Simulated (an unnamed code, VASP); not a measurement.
**Cross-check of Si54C53 (V_C1) between VASP and the unnamed code**

Wanted: the spread between two codes on one cell, functional and k mesh. Of the first pair: The structure shown is the start of the unnamed-code relaxation below; VASP solves that cell, so the two are compared at the walk's first step.

Method: plane waves, with VASP 6.6.1 beside it; r2SCAN, in the unnamed code.

## Step 1: The structure

The cell holds 107 atoms: 54 Si and 53 C. Its edges and angles: a = 9.236 Å, b = 9.236 Å, c = 15.108 Å, α = 90.0°, β = 90.0°, γ = 120.0°. It derives from SiC (SiC (P6_3mc)). Nearest the centre at fractional (0.556, 0.444, 0.542): Si53 at 1.86 Å, Si47 at 1.88 Å, Si29 at 1.92 Å, Si27 at 1.93 Å, C98 at 3.03 Å, C75 at 3.04 Å, C65 at 3.04 Å, C88 at 3.08 Å.

## Step 2: unnamed code: relaxation, r2SCAN

The unnamed code runs on its PAW soft_1 files.

The two programs are compared at the cell with which this relaxation starts, whose forces are those of its first step.

input.yaml

```yaml
crystal:
  lattice:
    - [3.07866498, 0.0, 0.0]
    - [-1.53933249, 2.66620208, 0.0]
    - [0.0, 0.0, 15.1078644]
  atoms:
    - { symbol: Si, position: [0.33333333, 0.66666667, 0.8329854] }
    - { symbol: Si, position: [0.66666667, 0.33333333, 0.3329854] }
    - { symbol: Si, position: [0.66666667, 0.33333333, 0.66650102] }
    - { symbol: Si, position: [0.33333333, 0.66666667, 0.16650102] }
    - { symbol: Si, position: [0.0, 0.0, 0.49972248] }
    - { symbol: Si, position: [0.0, 0.0, 0.99972248] }
    - { symbol: C, position: [0.0, 0.0, 0.87436694] }
    - { symbol: C, position: [0.0, 0.0, 0.37436694] }
    - { symbol: C, position: [0.33333333, 0.66666667, 0.70799668] }
    - { symbol: C, position: [0.66666667, 0.33333333, 0.20799668] }
    - { symbol: C, position: [0.66666667, 0.33333333, 0.54152848] }
    - { symbol: C, position: [0.33333333, 0.66666667, 0.04152848] }
  supercell: [3, 3, 1]
  defects: [{ vacancy: 58 }]
basis:
  ecutwfc: 500
  xc_grid: 2
hamiltonian:
  xc: r2scan
  pseudopotentials: { kind: paw, paw: { folder: soft_1 } }
kpoints:
  mp_grid: { grid: [1, 1, 1], shift: [0.25, 0.25, 0.25] }
scf:
  occupations: { method: fixed }
  max_iter: 60
output:
  forces: true
  charged_corrections:
    epsilon: [7.09, 7.09, 7.35]
    static_epsilon: [10.43, 10.43, 10.95]
relax:
  f_tol: 0.02
  max_steps: 80
  random_displacement: { amplitude: 0.05, seed: 7303 }
checkpoint:
  write: "../q0.relax.run"
  compress: false
  write_wavefunctions: true
  write_every: 100000
```

Run with:

```
dft run input.yaml --threads 4 --pin off --max-ram 15073MiB --backend cpu --events-out ev --progress --plain --runs-dir out
```

Numbers of over 12 decimals in the logs are rounded to 6 here.

The program printed:

```text
Engine: dft, aarch64-unknown-linux-gnu
Pseudopotentials: kind: paw
Pseudopotential: Si, paw, valence charge 4, recommended cutoff 500 eV (meta_gga), soft_1/Si.paw
Pseudopotential: C, paw, valence charge 4, recommended cutoff 500 eV (meta_gga), soft_1/C.paw
Functional definition: r2SCAN
  parameter k0 = 0.174
  parameter k1 = 0.065
  parameter a1 = 4.9479
  exchange = r2scan_x(k0 = k0, k1 = k1, a1 = a1)
  correlation = r2scan_c
Crystal: 107 atoms, lattice volume = 1116.095 Å³
Basis set: ecut = 500 eV, 28399 PW (Γ), exchange–correlation on 144×144×240 points (8 copies of the dense FFT grid, shifted against one another)
Bands: 321, of which v1, the nominal top of the filled ones, is band 214 counted from 1 (213 counted from 0)
Symmetry: 1 space group operations
k-points: 1
Non-local potential: Si, projectors of the file, l = 0: 2, l = 1: 2, l = 2: 1
Non-local potential: C, projectors of the file, l = 0: 2, l = 1: 2, l = 2: 1
PAW form: soft (Blöchl's): semilocal exchange-correlation on the pseudo side does not see the compensation charge
PAW frozen core: Si, regenerated for the run's functional (the file was generated under x = pbe(κ = 0.804, μ = 0.219515), c = pbe(β = 0.066725))
PAW frozen core: C, regenerated for the run's functional (the file was generated under x = pbe(κ = 0.804, μ = 0.219515), c = pbe(β = 0.066725))
PAW one-centre angular grid: Si, 302 points (default); XC on 160 Gauss nodes
PAW one-centre angular grid: C, 302 points (default); XC on 219 of its mesh's 2255 points in the sphere
Initial density: superposition of atomic densities (chi_scale 0.1, normalization cell, long waves kept (reshape's long-wave potential 0.15 eV rms))
Initial wavefunctions: pseudopotential atomic-orbital guess
Functional: x = r2scan, c = r2scan; τ floored in thin density (d = 2e-4 eV/Å³)
SCF iter   1: F=—  HF=-47932.621771 eV  |F-HF|=—  |Δ(HF+E_count)|=         —  Δρ=1.31e-1  dr2=2.39e2  dr2_τ=2.71e1  ethr=3.10e-3  ⟨swp⟩=5.0  Hψ=1102  notcnv=0  defer=105
preconditioner: auto → Resta (q_TF=auto, 2.325 Å⁻¹)  ε∞=3.9  [insulator: Δε(μ)=0.241 eV  Ē_g=13.576 eV  n_scr=244 (ndim 8)  ℏωp=23.0 eV  f_vac=0.000  ε∞_Penn≈3.9]
SCF iter   2: F=—  HF=-47873.326995 eV  |F-HF|=—  |Δ(HF+E_count)|=    5.93e1  Δρ=4.81e-2  dr2=2.41e1  dr2_τ=2.75e0  ethr=3.10e-3  ⟨swp⟩=3.0  Hψ=669  notcnv=0  defer=105
SCF iter   3: F=—  HF=-47874.832004 eV  |F-HF|=—  |Δ(HF+E_count)|=    1.51e0  Δρ=1.87e-2  dr2=2.59e0  dr2_τ=8.33e-2  ethr=3.10e-3  ⟨swp⟩=3.0  Hψ=493  notcnv=0  defer=105
SCF iter   4: F=—  HF=-47875.375487 eV  |F-HF|=—  |Δ(HF+E_count)|=   5.43e-1  Δρ=4.21e-3  dr2=4.90e-1  dr2_τ=9.98e-3  ethr=6.05e-4  ⟨swp⟩=3.0  Hψ=437  notcnv=0  defer=105
SCF iter   5: F=—  HF=-47875.334066 eV  |F-HF|=—  |Δ(HF+E_count)|=   4.14e-2  Δρ=1.62e-3  dr2=5.23e-2  dr2_τ=1.54e-3  ethr=1.15e-4  ⟨swp⟩=4.0  Hψ=418  notcnv=0  defer=105
SCF iter   6: F=—  HF=-47875.332327 eV  |F-HF|=—  |Δ(HF+E_count)|=   1.74e-3  Δρ=4.82e-4  dr2=3.35e-3  dr2_τ=1.05e-4  ethr=1.22e-5  ⟨swp⟩=4.0  Hψ=386  notcnv=0  defer=105
SCF iter   7: F=—  HF=-47875.332378 eV  |F-HF|=—  |Δ(HF+E_count)|=   5.14e-5  Δρ=1.73e-4  dr2=5.15e-4  dr2_τ=1.40e-5  ethr=7.82e-7  ⟨swp⟩=3.0  Hψ=523  notcnv=0  defer=105
SCF iter   8: F=—  HF=-47875.332427 eV  |F-HF|=—  |Δ(HF+E_count)|=   4.85e-5  Δρ=5.23e-5  dr2=4.09e-5  dr2_τ=1.66e-6  ethr=1.20e-7  ⟨swp⟩=2.0  Hψ=326  notcnv=0  defer=105
SCF iter   9: F=-47875.332432 eV  HF=-47875.332433 eV  |F-HF|=1.34e-6  |Δ(HF+E_count)|=   6.27e-6  Δρ=1.75e-5  dr2=4.89e-6  dr2_τ=2.78e-7  ethr=2.34e-9  ⟨swp⟩=5.0  Hψ=1077  notcnv=0
SCF 1 converged in 9 iterations: F = -47875.332432 eV  dr2 = 4.89e-6
  greatest PAW one-centre occupation: 0.670 electrons in one spin orbital (limit 2), on the C atom at site 22 (counted from 0), in its partial waves of l = 0
relax step   1: F+E_penalty+E_count = -47875.33243165 eV  Δ(F+E_penalty+E_count) = +0.000e0 eV  max|allowed force component| = 2.227e0 eV/Å  Δτ_max = 0.0000 Å  (9 SCF iters, dr2 threshold 1.00e-5 eV, accepted)
Initial density: handed on by an earlier stage of this run
Initial wavefunctions: those handed on with the density
iter 1 solved again at ethr=2.56e-4 eV; its pass at ethr=3.10e-3 eV (dr2=1.10e0 eV) is discarded
SCF iter   1: F=—  HF=-47878.487523 eV  |F-HF|=—  |Δ(HF+E_count)|=         —  Δρ=8.33e-3  dr2=1.12e0  dr2_τ=7.43e-1  ethr=2.56e-4  ⟨swp⟩=1.0  Hψ=1085  notcnv=0  defer=100
preconditioner: auto → Resta (q_TF=auto, 2.325 Å⁻¹)  ε∞=4.2  [insulator: Δε(μ)=0.585 eV  Ē_g=12.771 eV  n_scr=244 (ndim 8)  ℏωp=23.0 eV  f_vac=0.000  ε∞_Penn≈4.2]
SCF iter   2: F=—  HF=-47878.383588 eV  |F-HF|=—  |Δ(HF+E_count)|=   1.04e-1  Δρ=4.43e-3  dr2=2.31e-1  dr2_τ=2.10e-3  ethr=2.56e-4  ⟨swp⟩=4.0  Hψ=395  notcnv=0  defer=105
SCF iter   3: F=—  HF=-47878.347021 eV  |F-HF|=—  |Δ(HF+E_count)|=   3.66e-2  Δρ=9.66e-4  dr2=1.21e-2  dr2_τ=6.73e-4  ethr=5.40e-5  ⟨swp⟩=3.0  Hψ=361  notcnv=0  defer=105
[...]
- { symbol: Si, position: [0.227198, 0.116360, 0.335410] }
    - { symbol: Si, position: [0.215105, 0.104839, 0.667399] }
    - { symbol: Si, position: [0.112643, 0.223713, 0.166931] }
    - { symbol: Si, position: [0.000643711, 0.0019007, 0.499123] }
    - { symbol: Si, position: [-0.000253551, -0.000201567, 0.999544] }
    - { symbol: C, position: [-0.00176922, -0.00166338, 0.874320] }
    - { symbol: C, position: [0.00307907, 0.00407953, 0.374168] }
    - { symbol: C, position: [0.107757, 0.220531, 0.708225] }
    - { symbol: C, position: [0.224534, 0.114290, 0.209384] }
    - { symbol: C, position: [0.217760, 0.107129, 0.543279] }
    - { symbol: C, position: [0.110853, 0.222329, 0.041839] }
    - { symbol: Si, position: [0.107604, 0.554373, 0.832814] }
    - { symbol: Si, position: [0.227388, 0.446884, 0.335616] }
    - { symbol: Si, position: [0.215473, 0.444150, 0.667434] }
    - { symbol: Si, position: [0.113347, 0.557008, 0.166582] }
    - { symbol: Si, position: [0.000669324, 0.334283, 0.499083] }
    - { symbol: Si, position: [-0.000305881, 0.333110, 0.999571] }
    - { symbol: C, position: [-0.00177418, 0.332051, 0.874343] }
    - { symbol: C, position: [0.00302778, 0.335943, 0.374245] }
    - { symbol: C, position: [0.105090, 0.554863, 0.708343] }
    - { symbol: C, position: [0.224515, 0.445652, 0.209512] }
    - { symbol: C, position: [0.219588, 0.446524, 0.543132] }
    - { symbol: C, position: [0.110946, 0.555798, 0.041388] }
    - { symbol: Si, position: [0.107561, 0.885852, 0.832817] }
    - { symbol: Si, position: [0.225768, 0.780915, 0.332805] }
    - { symbol: Si, position: [0.220400, 0.777100, 0.666241] }
    - { symbol: Si, position: [0.113367, 0.891067, 0.166435] }
    - { symbol: Si, position: [0.00738708, 0.672118, 0.498971] }
    - { symbol: Si, position: [-0.00178697, 0.665699, 0.999106] }
    - { symbol: C, position: [-0.00576651, 0.663194, 0.873148] }
    - { symbol: C, position: [0.00357981, 0.670322, 0.373738] }
    - { symbol: C, position: [0.104897, 0.883197, 0.708306] }
    - { symbol: C, position: [0.224285, 0.779852, 0.207933] }
    - { symbol: C, position: [0.228488, 0.781701, 0.541455] }
    - { symbol: C, position: [0.111008, 0.888947, 0.041343] }
    - { symbol: Si, position: [0.440739, 0.219060, 0.833518] }
    - { symbol: Si, position: [0.557921, 0.113928, 0.332702] }
    - { symbol: Si, position: [0.553400, 0.111784, 0.665973] }
    - { symbol: Si, position: [0.445617, 0.223633, 0.166250] }
    - { symbol: Si, position: [0.335526, 0.00450945, 0.500076] }
    - { symbol: Si, position: [0.332743, -0.000917359, 0.999386] }
    - { symbol: C, position: [0.330467, -0.00332596, 0.874397] }
    - { symbol: C, position: [0.336083, 0.00309581, 0.374884] }
    - { symbol: C, position: [0.436196, 0.213859, 0.709707] }
    - { symbol: C, position: [0.556708, 0.112803, 0.207791] }
    - { symbol: C, position: [0.558341, 0.123840, 0.540914] }
    - { symbol: C, position: [0.443894, 0.221887, 0.041241] }
    - { symbol: Si, position: [0.441017, 0.553865, 0.833094] }
[...]
- { symbol: Si, position: [0.679767, 0.356198, 0.495209] }
    - { symbol: Si, position: [0.666036, 0.333084, 0.999066] }
[...]
- { symbol: C, position: [0.895244, 0.449732, 0.540705] }
    - { symbol: C, position: [0.776761, 0.555255, 0.041249] }
    - { symbol: Si, position: [0.775982, 0.887470, 0.832255] }
    - { symbol: Si, position: [0.894058, 0.782461, 0.331296] }
    - { symbol: Si, position: [0.883650, 0.774049, 0.664466] }
    - { symbol: Si, position: [0.778958, 0.890182, 0.165898] }
    - { symbol: Si, position: [0.680823, 0.661429, 0.494181] }
    - { symbol: Si, position: [0.666024, 0.666142, 0.999033] }
    - { symbol: C, position: [0.663836, 0.664848, 0.873530] }
    - { symbol: C, position: [0.672174, 0.672266, 0.370752] }
    - { symbol: C, position: [0.775499, 0.887071, 0.707361] }
    - { symbol: C, position: [0.891244, 0.780073, 0.206967] }
    - { symbol: C, position: [0.896157, 0.782268, 0.540104] }
    - { symbol: C, position: [0.777415, 0.888826, 0.041010] }
```

It took 2.9 min on 4 threads of Arm Neoverse V2, shared host; peak memory 2.9 GiB.

The column dr2 measures how far the density is from self-consistency, as an energy; F and HF (Harris–Foulkes) agree once it is small.

## Step 3: VASP: single point, r2SCAN, start cell, pair 1

The same cell, functional and mesh now go to VASP, with its own data sets.

Lines of VASP's logs that name or quote its potential files are left out.

INCAR

```
SYSTEM = Si54C53
PREC = Accurate
ENCUT = 580
EDIFF = 1E-06
NELM = 120
ISMEAR = 0
SIGMA = 0.01
LREAL = Auto
ALGO = Normal
METAGGA = R2SCAN
LASPH = .TRUE.
NBANDS = 288
LORBIT = 11
LWAVE = .FALSE.
LCHARG = .FALSE.
ISIF = 2
ISYM = 0
GGA_COMPAT = .FALSE.
EFERMI = MIDGAP
LMIXTAU = .TRUE.
NCORE = 2
```

POSCAR

```
Si54C53
1.0
    9.2359949282      0.0000000000      0.0000000000
   -4.6179974641      7.9986062370      0.0000000000
    0.0000000000      0.0000000000     15.1078644027
Si C
54 53
Direct
    0.1127706269      0.2244516040      0.8299114730
    0.2174849247      0.1118317334      0.3340321216
    0.2178682454      0.1077915295      0.6642313389
[... 1 atom line left out ...]
    0.9979444052      0.9998756033      0.5027987939
[... 2 atom lines left out ...]
    0.2203688015      0.4465470476      0.3304240670
    0.2167881605      0.4426036106      0.6649553327
[... 1 atom line left out ...]
    0.9992850291      0.3346653055      0.5028438698
[... 5 atom lines left out ...]
    0.0025428981      0.6650686185      0.5021848090
[... 1 atom line left out ...]
    0.4426063481      0.2249834467      0.8307618910
    0.5573143671      0.1167752196      0.3317484766
    0.5519759452      0.1108140561      0.6639459246
[... 1 atom line left out ...]
    0.3292937258      0.0018315691      0.4988084218
[... 1 atom line left out ...]
    0.4465955602      0.5590867793      0.8357060709
    0.5613081786      0.4470793903      0.3316987674
    0.5531490793      0.4422573002      0.6694956832
[... 1 atom line left out ...]
    0.3285837263      0.3343898825      0.5002016035
[... 2 atom lines left out ...]
    0.5519938532      0.7721380222      0.3343389155
    0.5526704166      0.7764393966      0.6694362440
[... 1 atom line left out ...]
    0.3344238432      0.6620618447      0.4988816949
[... 5 atom lines left out ...]
    0.6683145868      0.0030671594      0.5026053847
[... 1 atom line left out ...]
    0.7783693839      0.5610697498      0.8338085824
    0.8872596664      0.4485482712      0.3340662099
    0.8874432936      0.4386370445      0.6673407128
[... 1 atom line left out ...]
    0.6691468165      0.3352489072      0.5027322061
[... 2 atom lines left out ...]
    0.8849767418      0.7732415894      0.3309420754
    0.8946251792      0.7825715899      0.6670874673
[... 1 atom line left out ...]
    0.6681701245      0.6622420010      0.4991699554
[... 3 atom lines left out ...]
    0.1049520559      0.2200240827      0.7078241977
[... 1 atom line left out ...]
    0.2181964498      0.1055025057      0.5427847233
[... 5 atom lines left out ...]
    0.2246307889      0.4418536049      0.5395425047
[... 2 atom lines left out ...]
    0.0017720391      0.6636403697      0.3722806778
[... 5 atom lines left out ...]
    0.3292380087      0.0010135516      0.3727086668
    0.4488221138      0.2237934894      0.7056645278
[... 1 atom line left out ...]
    0.5577549342      0.1111578660      0.5384981479
[... 2 atom lines left out ...]
    0.3279273916      0.3327632241      0.3733368165
    0.4413922162      0.5587205905      0.7083386980
    0.5569259800      0.4434880146      0.2049275740
[... 2 atom lines left out ...]
    0.3319208402      0.6694932644      0.3719734206
[... 2 atom lines left out ...]
    0.5570098718      0.7788803218      0.5447390035
[... 3 atom lines left out ...]
    0.7725262962      0.2187153547      0.7097092424
[... 4 atom lines left out ...]
    0.6684348612      0.3384118332      0.3724956652
    0.7737688136      0.5512889208      0.7058670051
[... 1 atom line left out ...]
    0.8912801314      0.4458336733      0.5384729293
[... 2 atom lines left out ...]
    0.6661825675      0.6669275674      0.3710816996
    0.7823865788      0.8877630414      0.7087724456
[... 1 atom line left out ...]
    0.8938795853      0.7791178632      0.5396648913
    0.7764671138      0.8919854020      0.0392457851
```

KPOINTS

```
Points of the shifted mesh
1
Reciprocal
 0.2500000000  0.2500000000  0.2500000000 1
```

The projector-augmented-wave data sets are Si and C (PBE family, release 64).

Run with:

```
mpirun -np 8 vasp_std
```

The program printed:

```text
[banner, memory and clock lines left out]
running    8 mpi-ranks, on    1 nodes
[...]
|                                                                             |
|               ----> ADVICE to this user running VASP <----                  |
|                                                                             |
|     You enforced a specific xc type in the INCAR file but a different       |
|     [... a line on the potential file left out ...]
|     I HOPE YOU KNOW WHAT YOU ARE DOING!                                     |
|                                                                             |

 LDA part: xc-table for (None), standard interpolation
 POSCAR, INCAR and KPOINTS ok, starting setup
[...]
entering main loop
       N       E                     dE             d eps       ncg     rms          rms(c)
DAV:   1     0.121730335598E+04    0.12173E+04   -0.21602E+05   576   0.152E+03
DAV:   2    -0.102384544879E+04   -0.22411E+04   -0.21159E+04   704   0.256E+02
DAV:   3    -0.118497545855E+04   -0.16113E+03   -0.15928E+03   704   0.637E+01
DAV:   4    -0.118872767602E+04   -0.37522E+01   -0.37362E+01   704   0.106E+01
[...]
DAV:  23    -0.102894303712E+04   -0.39089E-05   -0.40589E-06   560   0.582E-03    0.964E-03
DAV:  24    -0.102894303541E+04    0.17100E-05   -0.60968E-07   336   0.186E-03    0.586E-03
DAV:  25    -0.102894303586E+04   -0.44866E-06   -0.66384E-07   336   0.194E-03
   1 F= -.10289430E+04 E0= -.10289430E+04  d E =-.543851E-42
```

OUTCAR, selected parts (step 3):

```text
  FREE ENERGIE OF THE ION-ELECTRON SYSTEM (eV)
  ---------------------------------------------------
  free  energy   TOTEN  =     -1028.9430358607 eV

  energy  without entropy=    -1028.9430358607  energy(sigma->0) =    -1028.94303586
```

The run ends at a pressure of 0.25 GPa, with forces up to 2.3 eV/Å.

(Continued in part 2 of 2.)

[Lines on the potential files, build, host, timing and source positions are cut from VASP's logs without a mark.]

[Logs are printed without paths, hosts, clocks, repeated set-up lines and the standing remarks that a program may print on its own settings, such as how far it seeks lower states.]

[Hosts, paths, dates, database ids (printed as entryN), source tags and the programs' standing remarks are cut or masked in the printed files.]

[VASP runs that did not converge can be left out without a line of their own.]
